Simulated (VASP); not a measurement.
# Zr3Cd (Pm-3m) in VASP: single point with PBEsol

Aim: the single point of Zr3Cd with PBEsol.

All numbers are computed with VASP 6.6.1; they aren't measurements. Logs are shortened: lines on timing, memory, paths and dates and some standing lists are left out, and cuts for length are marked.

### 1 The crystal as given

It takes space group Pm-3m (No. 221, cubic). The conventional cell has a = 4.455 Å, b = 4.455 Å, c = 4.455 Å, α = 90.00°, β = 90.00°, γ = 90.00°. Zr (site symmetry 4/mmm) has 8 Zr at 3.15 Å and 4 Cd at 3.15 Å as nearest neighbours. Cd (site symmetry m-3m) is surrounded by 12 Zr at 3.15 Å.

The cell comes from a database or a generator and needn't be the stable form of this composition.

### 2 Single point, PBEsol

INCAR reads:

```
SYSTEM = Zr3Cd
  ALGO = Normal
  EDIFF = 1E-6
  ENCUT = 520
  GGA = PS
  ISIF = 2
  ISMEAR = -1
  LASPH = .True.
  LCHARG = .False.
  LREAL = .False.
  LWAVE = .False.
  NBANDS = 32
  NELM = 60
  PREC = Accurate
  SIGMA = 0.15
```

KPOINTS reads:

```
k-points
0
Gamma
  5 5 5
  0 0 0
```

POSCAR reads:

```
Zr3Cd
1.0
    4.4551734700      0.0000000000      0.0000000000
    0.0000000000      4.4551734700      0.0000000000
    0.0000000000      0.0000000000      4.4551734700
Zr Cd
3 1
Direct
    0.0000000000      0.5000000000      0.5000000000
    0.5000000000      0.0000000000      0.5000000000
    0.5000000000      0.5000000000      0.0000000000
    0.0000000000      0.0000000000      0.0000000000
```

Potentials or basis: VASP PAW PBE potentials, release 64 (Zr_sv, Cd).

On the command line:

```console
> cat potpaw_PBE.64/Zr_sv/POTCAR potpaw_PBE.64/Cd/POTCAR > POTCAR
> mpirun -np 1 vasp_std > vasp.out
```

OUTCAR:

```text
SYSTEM = Zr3Cd
   EDIFF = 1E-6
   ENCUT = 520
   GGA = PS
   ISIF = 2
   ISMEAR = -1
   LASPH = .True.
   LREAL = .False.
   NELM = 60
   PREC = Accurate

 ion  position               nearest neighbor table
   1  0.000  0.500  0.500-   2 3.15   3 3.15   4 3.15   3 3.15   4 3.15   2 3.15   4 3.15   4 3.15
                             2 3.15   3 3.15   3 3.15   2 3.15
   2  0.500  0.000  0.500-   1 3.15   3 3.15   4 3.15   3 3.15   4 3.15   1 3.15   3 3.15   3 3.15
                             1 3.15   4 3.15   4 3.15   1 3.15
   3  0.500  0.500  0.000-   1 3.15   2 3.15   4 3.15   1 3.15   2 3.15   2 3.15   4 3.15   2 3.15
                             1 3.15   4 3.15   1 3.15   4 3.15
   4  0.000  0.000  0.000-   1 3.15   2 3.15   3 3.15   1 3.15   2 3.15   1 3.15   3 3.15   1 3.15
                             2 3.15   3 3.15   2 3.15   3 3.15

  LATTYP: Found a simple cubic cell.
 ALAT       =     4.4551734700

  Lattice vectors:

 A1 = (   4.4551734700,   0.0000000000,   0.0000000000)
 A2 = (   0.0000000000,   4.4551734700,   0.0000000000)
 A3 = (   0.0000000000,   0.0000000000,   4.4551734700)

Analysis of symmetry for initial positions (statically):
=====================================================================
 Subroutine PRICEL returns:
 Original cell was already a primitive cell.

 Routine SETGRP: Setting up the symmetry group for a
 simple cubic supercell.

 Subroutine GETGRP returns: Found 48 space group operations
[... 9 lines left out ...]

 Routine SETGRP: Setting up the symmetry group for a
 simple cubic supercell.

 Subroutine GETGRP returns: Found 48 space group operations
[... 11 lines left out ...]
                                     Primitive cell

  volume of cell :      88.4288

  direct lattice vectors                    reciprocal lattice vectors
     4.455173470  0.000000000  0.000000000     0.224458151  0.000000000  0.000000000
     0.000000000  4.455173470  0.000000000     0.000000000  0.224458151  0.000000000
     0.000000000  0.000000000  4.455173470     0.000000000  0.000000000  0.224458151

  length of vectors
     4.455173470  4.455173470  4.455173470     0.224458151  0.224458151  0.224458151

  position of ions in fractional coordinates (direct lattice)
     0.000000000  0.500000000  0.500000000
     0.500000000  0.000000000  0.500000000
     0.500000000  0.500000000  0.000000000
     0.000000000  0.000000000  0.000000000

  ion indices of the primitive-cell ions
   primitive index   ion index
                 1           1
                 2           2
                 3           3
                 4           4

----------------------------------------------------------------------------------------

 KPOINTS: k-points

Automatic generation of k-mesh.
 Grid dimensions read from file:
 generate k-points for:    5    5    5

 Generating k-lattice:

  Cartesian coordinates                     Fractional coordinates (reciprocal lattice)
     0.044891630  0.000000000  0.000000000     0.200000000  0.000000000  0.000000000
     0.000000000  0.044891630  0.000000000     0.000000000  0.200000000  0.000000000
     0.000000000  0.000000000  0.044891630     0.000000000  0.000000000  0.200000000

  Length of vectors
     0.044891630  0.044891630  0.044891630

  Shift w.r.t. Gamma in fractional coordinates (k-lattice)
     0.000000000  0.000000000  0.000000000

 Subroutine IBZKPT returns following result:
 ===========================================

 Found     10 irreducible k-points:

 Following reciprocal coordinates:
            Coordinates               Weight
  0.000000  0.000000  0.000000      1.000000
  0.200000  0.000000  0.000000      6.000000
  0.400000  0.000000  0.000000      6.000000
  0.200000  0.200000  0.000000     12.000000
  0.400000  0.200000  0.000000     24.000000
  0.400000  0.400000  0.000000     12.000000
  0.200000  0.200000  0.200000      8.000000
  0.400000  0.200000  0.200000     24.000000
  0.400000  0.400000  0.200000     24.000000
  0.400000  0.400000  0.400000      8.000000
   k-points           NKPTS =     10   k-points in BZ     NKDIM =     10   number of bands    NBANDS=     32
   number of dos      NEDOS =    301   number of ions     NIONS =      4
   total plane-waves  NPLWV =  46656
   dimension x,y,z NGX =    36 NGY =   36 NGZ =   36
   dimension x,y,z NGXF=    72 NGYF=   72 NGZF=   72
   ions per type =               3   1
   NGX,Y,Z   is equivalent  to a cutoff of  13.43, 13.43, 13.43 a.u.
   NGXF,Y,Z  is equivalent  to a cutoff of  26.87, 26.87, 26.87 a.u.
 SYSTEM =  Zr3Cd
   PREC   = accura    normal or accurate (medium, high low for compatibility)
   ISTART =      0    job   : 0-new  1-cont  2-samecut
   ICHARG =      2    charge: 1-file 2-atom 10-const
   ISPIN  =      1    spin polarized calculation?
   LNONCOLLINEAR =      F non collinear calculations
   LSORBIT =      F    spin-orbit coupling
   LASPH  =      T    aspherical Exc in radial PAW
   ENCUT  =  520.0 eV  38.22 Ry    6.18 a.u.   8.28  8.28  8.28*2*pi/ulx,y,z
   NELM   =     60;   NELMIN=  2; NELMDL= -5     # of ELM steps
   EDIFF  = 0.1E-05   stopping-criterion for ELM
   LREAL  =      F    real-space projection
   EDIFFG = 0.1E-04   stopping-criterion for IOM
   NSW    =      0    number of steps for IOM
   IBRION =     -1    ionic relax: 0-MD 1-quasi-New 2-CG
   NFREE  =      0    steps in history (QN), initial steepest desc. (CG)
   ISIF   =      2    stress and relaxation
   ISYM   =      2    0-nonsym 1-usesym 2-fastsym
   POTIM  = 0.5000    time-step for ionic-motion
   TEBEG  =    0.0;   TEEND  =   0.0 temperature during run
   PSTRESS=    0.0 pullay stress
   NELECT =      48.0000    total number of electrons
   NUPDOWN=      -1.0000    fix difference up-down
   EMIN   =  10.00;   EMAX   =-10.00  energy-range for DOS
   EFERMI =   0.00;   METHOD = LEGACY
   ISMEAR =    -1;   SIGMA  =   0.15  broadening in eV -4-tet -1-fermi 0-gaus
   EFERMI_NEDOS =   21; number of points for ismear=-14 and -15
   IALGO  =     38    algorithm
   IMIX   =      4    mixing-type and parameters
     AMIX     =   0.40;   BMIX     =  1.00
     AMIX_MAG =   1.60;   BMIX_MAG =  1.00
  volume/ion in A,a.u.               =      22.11       149.19
  Fermi-wavevector in a.u.,A,eV,Ry     =   1.335439  2.523613 24.264583  1.783397
  Thomas-Fermi vector in A             =   2.464143
   LORBIT       =      0    0 simple, 1 ext, 2 COOP (PROOUT), +10 PAW based schemes
   GGA     = PS    functional components
   LHFCALC =     F    Hartree Fock is set to
   AEXX    =    0.0000 exact exchange contribution
   IVDW    =     0    specifies the selected vdW correction
   LEPSILON=     F    determine dielectric tensor
   LRPA    =     F    only Hartree local field effects (RPA)
 non-spin polarized calculation
  energy-cutoff  :      520.00
  volume of cell :       88.43
 maximum number of plane-waves:      2396
 NGX is ok and might be reduce to    36
   NGX = 17   NGY = 17   NGZ = 17

 number of electron      48.0000009 magnetization

 Free energy of the ion-electron system (eV)
  ---------------------------------------------------
  ext. energy  EPLUGINS =         0.00000000
  ---------------------------------------------------
  free energy    TOTEN  =       -29.02167487 eV

  energy without entropy =      -28.72686617  energy(sigma->0) =      -28.87427052

 E-fermi :   7.4565     XC(G=0): -11.3762

 val. band max:        7.3279619770   @ k =   0.4000   0.4000   0.0000
 cond. band min:       7.5023477681   @ k =   0.2000   0.2000   0.2000
 fundamental gap:      0.1743857911
 Fermi energy:         7.4565107571

 k-point     1 :       0.0000    0.0000    0.0000
  band No.  band energies     occupation
      1     -41.1021      2.00000
      2     -40.9296      2.00000
      3     -40.9296      2.00000
      4     -19.4631      2.00000
      5     -19.4631      2.00000
      6     -19.4631      2.00000
[... 24 lines left out ...]
     31      11.8153      0.00000
     32      11.8153      0.00000

 k-point     2 :       0.2000    0.0000    0.0000
  band No.  band energies     occupation
      1     -41.0876      2.00000
      2     -40.9441      2.00000
      3     -40.9294      2.00000
      4     -19.4240      2.00000
      5     -19.4240      2.00000
      6     -19.4030      2.00000
[... 24 lines left out ...]
     31      11.0779      0.00000
     32      11.7327      0.00000

 k-point     3 :       0.4000    0.0000    0.0000
  band No.  band energies     occupation
      1     -41.0541      2.00000
      2     -40.9778      2.00000
      3     -40.9291      2.00000
      4     -19.3412      2.00000
      5     -19.3412      2.00000
      6     -19.2444      2.00000
[... 24 lines left out ...]
     31      10.2127      0.00000
     32      10.5065      0.00000

 k-point     4 :       0.2000    0.2000    0.0000
  band No.  band energies     occupation
      1     -41.0743      2.00000
      2     -40.9494      2.00000
      3     -40.9373      2.00000
      4     -19.4484      2.00000
      5     -19.3835      2.00000
      6     -19.3032      2.00000
[... 24 lines left out ...]
     31      11.0290      0.00000
     32      11.4810      0.00000

 k-point     5 :       0.4000    0.2000    0.0000
  band No.  band energies     occupation
      1     -41.0428      2.00000
      2     -40.9779      2.00000
      3     -40.9399      2.00000
      4     -19.3866      2.00000
      5     -19.2954      2.00000
      6     -19.2562      2.00000
[... 24 lines left out ...]
     31      10.5672      0.00000
     32      11.0388      0.00000

 k-point     6 :       0.4000    0.4000    0.0000
  band No.  band energies     occupation
      1     -41.0148      2.00000
      2     -40.9811      2.00000
      3     -40.9641      2.00000
      4     -19.4196      2.00000
      5     -19.3489      2.00000
      6     -19.1844      2.00000
[... 24 lines left out ...]
     31      10.2429      0.00000
     32      10.8251      0.00000

 k-point     7 :       0.2000    0.2000    0.2000
  band No.  band energies     occupation
      1     -41.0623      2.00000
      2     -40.9492      2.00000
      3     -40.9492      2.00000
      4     -19.4950      2.00000
      5     -19.2925      2.00000
      6     -19.2925      2.00000
[... 24 lines left out ...]
     31      10.8582      0.00000
     32      10.8582      0.00000

 k-point     8 :       0.4000    0.2000    0.2000
  band No.  band energies     occupation
      1     -41.0334      2.00000
      2     -40.9779      2.00000
      3     -40.9489      2.00000
      4     -19.4689      2.00000
      5     -19.2932      2.00000
      6     -19.2755      2.00000
[... 24 lines left out ...]
     31      10.5228      0.00000
     32      10.9748      0.00000

 k-point     9 :       0.4000    0.4000    0.2000
  band No.  band energies     occupation
      1     -41.0098      2.00000
      2     -40.9809      2.00000
      3     -40.9686      2.00000
      4     -19.5119      2.00000
      5     -19.3972      2.00000
      6     -19.2849      2.00000
[... 24 lines left out ...]
     31      10.4375      0.00000
     32      10.8558      0.00000

 k-point    10 :       0.4000    0.4000    0.4000
  band No.  band energies     occupation
      1     -40.9972      2.00000
      2     -40.9806      2.00000
      3     -40.9806      2.00000
      4     -19.6304      2.00000
      5     -19.4004      2.00000
      6     -19.3951      2.00000
[... 24 lines left out ...]
     31      10.5518      0.00000
     32      10.9273      0.00000

------------------------ aborting loop because EDIFF is reached ----------------------------------------

  FORCE on cell =-STRESS in cart. coord.  units (eV):
  Direction    XX          YY          ZZ          XY          YZ          ZX
  --------------------------------------------------------------------------------------
  -------------------------------------------------------------------------------------
  Total       -1.9744454     -1.9744454     -1.9744454      0.0000000      0.0000000     -0.0000000
  in kB      -35.7735339    -35.7735339    -35.7735339      0.0000000      0.0000000     -0.0000000
  external PRESSURE =     -35.7735339 kB  Pullay stress =       0.0000000 kB

 VOLUME and BASIS-vectors are now :
 -----------------------------------------------------------------------------
  energy-cutoff  :      520.00
  volume of cell :       88.43
      direct lattice vectors                 reciprocal lattice vectors
     4.455173470  0.000000000  0.000000000     0.224458151  0.000000000  0.000000000
     0.000000000  4.455173470  0.000000000     0.000000000  0.224458151  0.000000000
     0.000000000  0.000000000  4.455173470     0.000000000  0.000000000  0.224458151

 POSITION                                       TOTAL-FORCE (eV/Angst)
 -----------------------------------------------------------------------------------
      0.00000      2.22759      2.22759         0.000000      0.000000      0.000000
      2.22759      0.00000      2.22759         0.000000      0.000000      0.000000
      2.22759      2.22759      0.00000         0.000000      0.000000      0.000000
      0.00000      0.00000      0.00000         0.000000      0.000000      0.000000
 -----------------------------------------------------------------------------------
    total drift:                                0.000000      0.000000      0.000000

  FREE ENERGIE OF THE ION-ELECTRON SYSTEM (eV)
  ---------------------------------------------------
  free  energy   TOTEN  =       -29.0216748665 eV

  energy  without entropy=      -28.7268661715  energy(sigma->0) =      -28.87427052
```

Run time: 47 s. Hardware: 1 thread of Intel Xeon 8259CL, shared host; peak memory 0.21 GiB.

What came out:

```
Free energy            : -29.0217 eV
Pressure               : -3.6 GPa
Band gap on the k mesh : none (metal or under the smearing width)
```

Caveat: the PAW data sets were made with another functional, which shifts forces and pressure a little.
